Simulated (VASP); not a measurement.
# BeNi (Pm-3m) in VASP: a series of runs

BeNi is run at these levels: PBEsol; tasks: single point.

Program: VASP 6.6.1. These are calculated values, not measurements. Logs are shortened: lines on timing, memory, paths and dates and some standing lists are left out, and cuts for length are marked.

### Step 1. The cell of the first run

Symmetry: Pm-3m, No. 221, cubic system. Conventional cell: a = 2.587 Å, b = 2.587 Å, c = 2.587 Å, α = 90.00°, β = 90.00°, γ = 90.00°. Be (site symmetry m-3m) has 8 Ni at 2.24 Å and 6 Be at 2.59 Å within 3.0 Å. Ni (site symmetry m-3m) has 8 Be at 2.24 Å and 6 Ni at 2.59 Å within 3.0 Å.

### Step 2. Single point, PBEsol, collinear spin, ferromagnetic start

Input file INCAR:

```
PREC = Accurate
ENCUT = 600
EDIFF = 1E-6
ISMEAR = -1
SIGMA = 0.05
LREAL = F
LASPH = T
NELM = 200
ALGO = Normal
ISIF = 2
LWAVE = F
LCHARG = F
ISPIN = 2
MAGMOM = 0.07 0.79
LORBIT = 11
NUPDOWN = 0.9
LMAXMIX = 4
GGA = PS
NBANDS = 17
GGA_COMPAT = F
```

Input file KPOINTS:

```
regular mesh
0
Gamma
  13 13 13
```

Input file POSCAR:

```
BeNi
1.0
    2.5870000000      0.0000000000      0.0000000000
    0.0000000000      2.5870000000      0.0000000000
    0.0000000000      0.0000000000      2.5870000000
Be Ni
1 1
Direct
    0.0000000000      0.0000000000      0.0000000000
    0.5000000000      0.5000000000      0.5000000000
```

Potentials or basis: VASP PAW PBE potentials, release 64 (Be, Ni).

Command:

```console
cat potpaw_PBE.64/Be/POTCAR potpaw_PBE.64/Ni/POTCAR > POTCAR
mpirun -np 1 vasp_std > vasp.out
```

OUTCAR:

```text
PREC = Accurate
   ENCUT = 600
   EDIFF = 1E-6
   ISMEAR = -1
   LREAL = F
   LASPH = T
   NELM = 200
   ISIF = 2
   ISPIN = 2
   LORBIT = 11
   NUPDOWN = 0.9
   GGA = PS

 ion  position               nearest neighbor table
   1  0.000  0.000  0.000-   2 2.24   2 2.24   2 2.24   2 2.24   2 2.24   2 2.24   2 2.24   2 2.24

   2  0.500  0.500  0.500-   1 2.24   1 2.24   1 2.24   1 2.24   1 2.24   1 2.24   1 2.24   1 2.24

  LATTYP: Found a simple cubic cell.
 ALAT       =     2.5870000000

  Lattice vectors:

 A1 = (   2.5870000000,   0.0000000000,   0.0000000000)
 A2 = (   0.0000000000,   2.5870000000,   0.0000000000)
 A3 = (   0.0000000000,   0.0000000000,   2.5870000000)

Analysis of symmetry for initial positions (statically):
=====================================================================
 Subroutine PRICEL returns:
 Original cell was already a primitive cell.

 Routine SETGRP: Setting up the symmetry group for a
 simple cubic supercell.

 Subroutine GETGRP returns: Found 48 space group operations
 (whereof 48 operations were pure point group operations)
 out of a pool of 48 trial point group operations.

The static configuration has the point symmetry O_h .

Analysis of symmetry for dynamics (positions and initial velocities):
=====================================================================
 Subroutine PRICEL returns:
 Original cell was already a primitive cell.

 Routine SETGRP: Setting up the symmetry group for a
 simple cubic supercell.

 Subroutine GETGRP returns: Found 48 space group operations
 (whereof 48 operations were pure point group operations)
 out of a pool of 48 trial point group operations.

The dynamic configuration has the point symmetry O_h .

Analysis of structural, dynamic, and magnetic symmetry:
=====================================================================
 Subroutine PRICEL returns:
 Original cell was already a primitive cell.

 Routine SETGRP: Setting up the symmetry group for a
 simple cubic supercell.

 Subroutine GETGRP returns: Found 48 space group operations
 (whereof 48 operations were pure point group operations)
 out of a pool of 48 trial point group operations.

The overall configuration has the point symmetry O_h .

 Subroutine INISYM returns: Found 48 space group operations
 (whereof 48 operations are pure point group operations),
 and found     1 'primitive' translations

[... 115 lines left out ...]
  volume/ion in A,a.u.               =       8.66        58.42
  Fermi-wavevector in a.u.,A,eV,Ry     =   1.448790  2.737816 28.558532  2.098993
  Thomas-Fermi vector in A             =   2.566591
   LORBIT       =     11    0 simple, 1 ext, 2 COOP (PROOUT), +10 PAW based schemes
   GGA     = PS    functional components
   LHFCALC =     F    Hartree Fock is set to
   AEXX    =    0.0000 exact exchange contribution
   IVDW    =     0    specifies the selected vdW correction
   LEPSILON=     F    determine dielectric tensor
   LRPA    =     F    only Hartree local field effects (RPA)
 spin polarized calculation
  energy-cutoff  :      600.00
  volume of cell :       17.31
 maximum number of plane-waves:       591
 NGX is ok and might be reduce to    24
   NGX = 11   NGY = 11   NGZ = 11

 number of electron      12.0000004 magnetization       0.9000003

 Free energy of the ion-electron system (eV)
  ---------------------------------------------------
  ext. energy  EPLUGINS =         0.00000000
  ---------------------------------------------------
  free energy    TOTEN  =       -10.69862944 eV

  energy without entropy =      -10.68919212  energy(sigma->0) =      -10.69391078

 E-fermi :   8.0353     XC(G=0): -12.6433

 val. band max:        9.9443053756   @ k =   0.3846   0.2308   0.1538
 cond. band min:       8.0389903165   @ k =   0.3846   0.3846   0.2308
 fundamental gap:     -1.9053150591
 Fermi energy:         9.9474578523

 spin component 1

 k-point     1 :       0.0000    0.0000    0.0000
  band No.  band energies     occupation
      1      -1.4334      1.00000
      2       4.9437      1.00000
      3       4.9437      1.00000
      4       7.3506      1.00000
      5       7.3506      1.00000
      6       7.3506      1.00000
[... 459 lines left out ...]
      6       6.9157      1.00000
[... 9 lines left out ...]
     16      38.6759      0.00000
     17      40.6513      0.00000

 [... further k-points ...]

 spin component 2

 k-point     1 :       0.0000    0.0000    0.0000
  band No.  band energies     occupation
      1      -1.1720      1.00000
      2       5.7698      1.00000
      3       5.7698      1.00000
      4       7.9439      0.86143
      5       7.9439      0.86143
      6       7.9439      0.86143
[... 459 lines left out ...]
      6       7.4933      0.99998
[... 9 lines left out ...]
     16      38.9203      0.00000
     17      40.9911      0.00000

 [... further k-points ...]

------------------------ aborting loop because EDIFF is reached ----------------------------------------

  FORCE on cell =-STRESS in cart. coord.  units (eV):
  Direction    XX          YY          ZZ          XY          YZ          ZX
  --------------------------------------------------------------------------------------
  -------------------------------------------------------------------------------------
  Total        0.5505565      0.5505565      0.5505565      0.0000000      0.0000000     -0.0000000
  in kB       50.9475323     50.9475323     50.9475323      0.0000000      0.0000000     -0.0000000
  external PRESSURE =      50.9475323 kB  Pullay stress =       0.0000000 kB

 VOLUME and BASIS-vectors are now :
 -----------------------------------------------------------------------------
  energy-cutoff  :      600.00
  volume of cell :       17.31
      direct lattice vectors                 reciprocal lattice vectors
     2.587000000  0.000000000  0.000000000     0.386548125  0.000000000  0.000000000
     0.000000000  2.587000000  0.000000000     0.000000000  0.386548125  0.000000000
     0.000000000  0.000000000  2.587000000     0.000000000  0.000000000  0.386548125

 POSITION                                       TOTAL-FORCE (eV/Angst)
 -----------------------------------------------------------------------------------
      0.00000      0.00000      0.00000         0.000000      0.000000      0.000000
      1.29350      1.29350      1.29350         0.000000      0.000000      0.000000
 -----------------------------------------------------------------------------------
    total drift:                                0.000000     -0.000000     -0.000000

  FREE ENERGIE OF THE ION-ELECTRON SYSTEM (eV)
  ---------------------------------------------------
  free  energy   TOTEN  =       -10.6986294354 eV

  energy  without entropy=      -10.6891921224  energy(sigma->0) =      -10.69391078

 total charge

# of ion       s       p       d       tot
------------------------------------------
    1        0.442   0.730   0.000   1.171
    2        0.536   0.640   8.376   9.552
--------------------------------------------------
tot          0.978   1.369   8.376  10.723

 magnetization (x)

# of ion       s       p       d       tot
------------------------------------------
    1        0.006   0.068   0.000   0.074
    2        0.030   0.075   0.658   0.763
--------------------------------------------------
tot          0.036   0.143   0.658   0.837
```

OSZICAR:

```text
N       E                     dE             d eps       ncg     rms          rms(c)
DAV:   1     0.422271881095E+02    0.42227E+02   -0.59768E+03  6024   0.951E+02
DAV:   2    -0.111504264811E+02   -0.53378E+02   -0.47978E+02  6116   0.182E+02
DAV:   3    -0.136295807304E+02   -0.24792E+01   -0.24278E+01  6953   0.395E+01
DAV:   4    -0.136499325485E+02   -0.20352E-01   -0.20336E-01  6575   0.332E+00
DAV:   5    -0.136502752084E+02   -0.34266E-03   -0.34264E-03  7255   0.432E-01    0.161E+01
DAV:   6    -0.146656249476E+02   -0.10153E+01   -0.67002E+01  7332   0.936E+01    0.191E+01
DAV:   7    -0.107002083093E+02    0.39654E+01   -0.20603E+01  7246   0.487E+01    0.221E+00
DAV:   8    -0.107164556054E+02   -0.16247E-01   -0.15079E-01  6486   0.322E+00    0.118E+00
DAV:   9    -0.107057049435E+02    0.10751E-01   -0.11009E-02  7994   0.921E-01    0.746E-01
DAV:  10    -0.106993832212E+02    0.63217E-02   -0.92378E-03  8711   0.788E-01    0.309E-01
DAV:  11    -0.106986165798E+02    0.76664E-03   -0.97655E-04  8222   0.221E-01    0.112E-01
DAV:  12    -0.106986317447E+02   -0.15165E-04   -0.31871E-05  6807   0.555E-02    0.593E-02
DAV:  13    -0.106986299867E+02    0.17580E-05   -0.16481E-05  6926   0.265E-02    0.202E-02
DAV:  14    -0.106986294354E+02    0.55130E-06   -0.25071E-06  3895   0.110E-02
   1 F= -.10698629E+02 E0= -.10693911E+02  d E =-.943731E-02  mag=     0.9000
```

stdout:

```text
POSCAR found type information on POSCAR BeNi
 POSCAR found :  2 types and       2 ions
 scaLAPACK will be used
 -----------------------------------------------------------------------------
|                                                                             |
|                                                                             |
|     You enforced a specific xc type in the INCAR file but a different       |
|     I HOPE YOU KNOW WHAT YOU ARE DOING!                                     |
|                                                                             |
 -----------------------------------------------------------------------------

 LDA part: xc-table for (Slater+PW92), standard interpolation
 POSCAR, INCAR and KPOINTS ok, starting setup
 FFT: planning ... GRIDC
 FFT: planning ... GRID_SOFT
 FFT: planning ... GRID
 WAVECAR not read
 entering main loop
```

Run time: 45 s. Hardware: 1 thread of Intel Xeon 8259CL, shared host; peak memory 0.18 GiB.

What came out:

* Free energy: -10.6986 eV
* Pressure: 5.1 GPa
* Net moment: 0.90 μB per cell
* Site moments: Be +0.07; Ni +0.76 μB
* Valence electrons inside the program's atomic spheres: Be 1.17; Ni 9.55

Caveat: the cell stands under pressure; the PAW data sets were made with another functional, which shifts forces and pressure a little; the total moment is fixed, so each spin has its own Fermi level and the state may be an excited one.

### Step 3. Single point, PBEsol, collinear spin, ferromagnetic start

Input file INCAR:

```
  PREC = Accurate
  ENCUT = 600
  EDIFF = 1E-6
  ISMEAR = -1
  SIGMA = 0.05
  LREAL = F
  LASPH = T
  NELM = 200
  ALGO = Normal
  ISIF = 2
  LWAVE = F
  LCHARG = F
  ISPIN = 2
  MAGMOM = 0.12 1.01
  LORBIT = 11
  NUPDOWN = 1.2
  LMAXMIX = 4
  GGA = PS
  NBANDS = 17
  GGA_COMPAT = F
```

KPOINTS is that of step 2.

POSCAR is that of step 2.

Potentials or basis: VASP PAW PBE potentials, release 64 (Be, Ni).

Command:

```console
cat potpaw_PBE.64/Be/POTCAR potpaw_PBE.64/Ni/POTCAR > POTCAR
mpirun -np 1 vasp_std > vasp.out
```

Run time: 46 s. Hardware: 1 thread of Intel Xeon 8259CL, shared host; peak memory 0.18 GiB.

Results (log left out):

- Free energy: -10.3491 eV
- Pressure: 8.8 GPa
- Net moment: 1.20 μB per cell
- Site moments: Be +0.12; Ni +0.98 μB
- Valence electrons inside the program's atomic spheres: Be 1.18; Ni 9.53

Caveat: the cell stands under pressure; the PAW data sets were made with another functional, which shifts forces and pressure a little; the total moment is fixed, so each spin has its own Fermi level and the state may be an excited one.
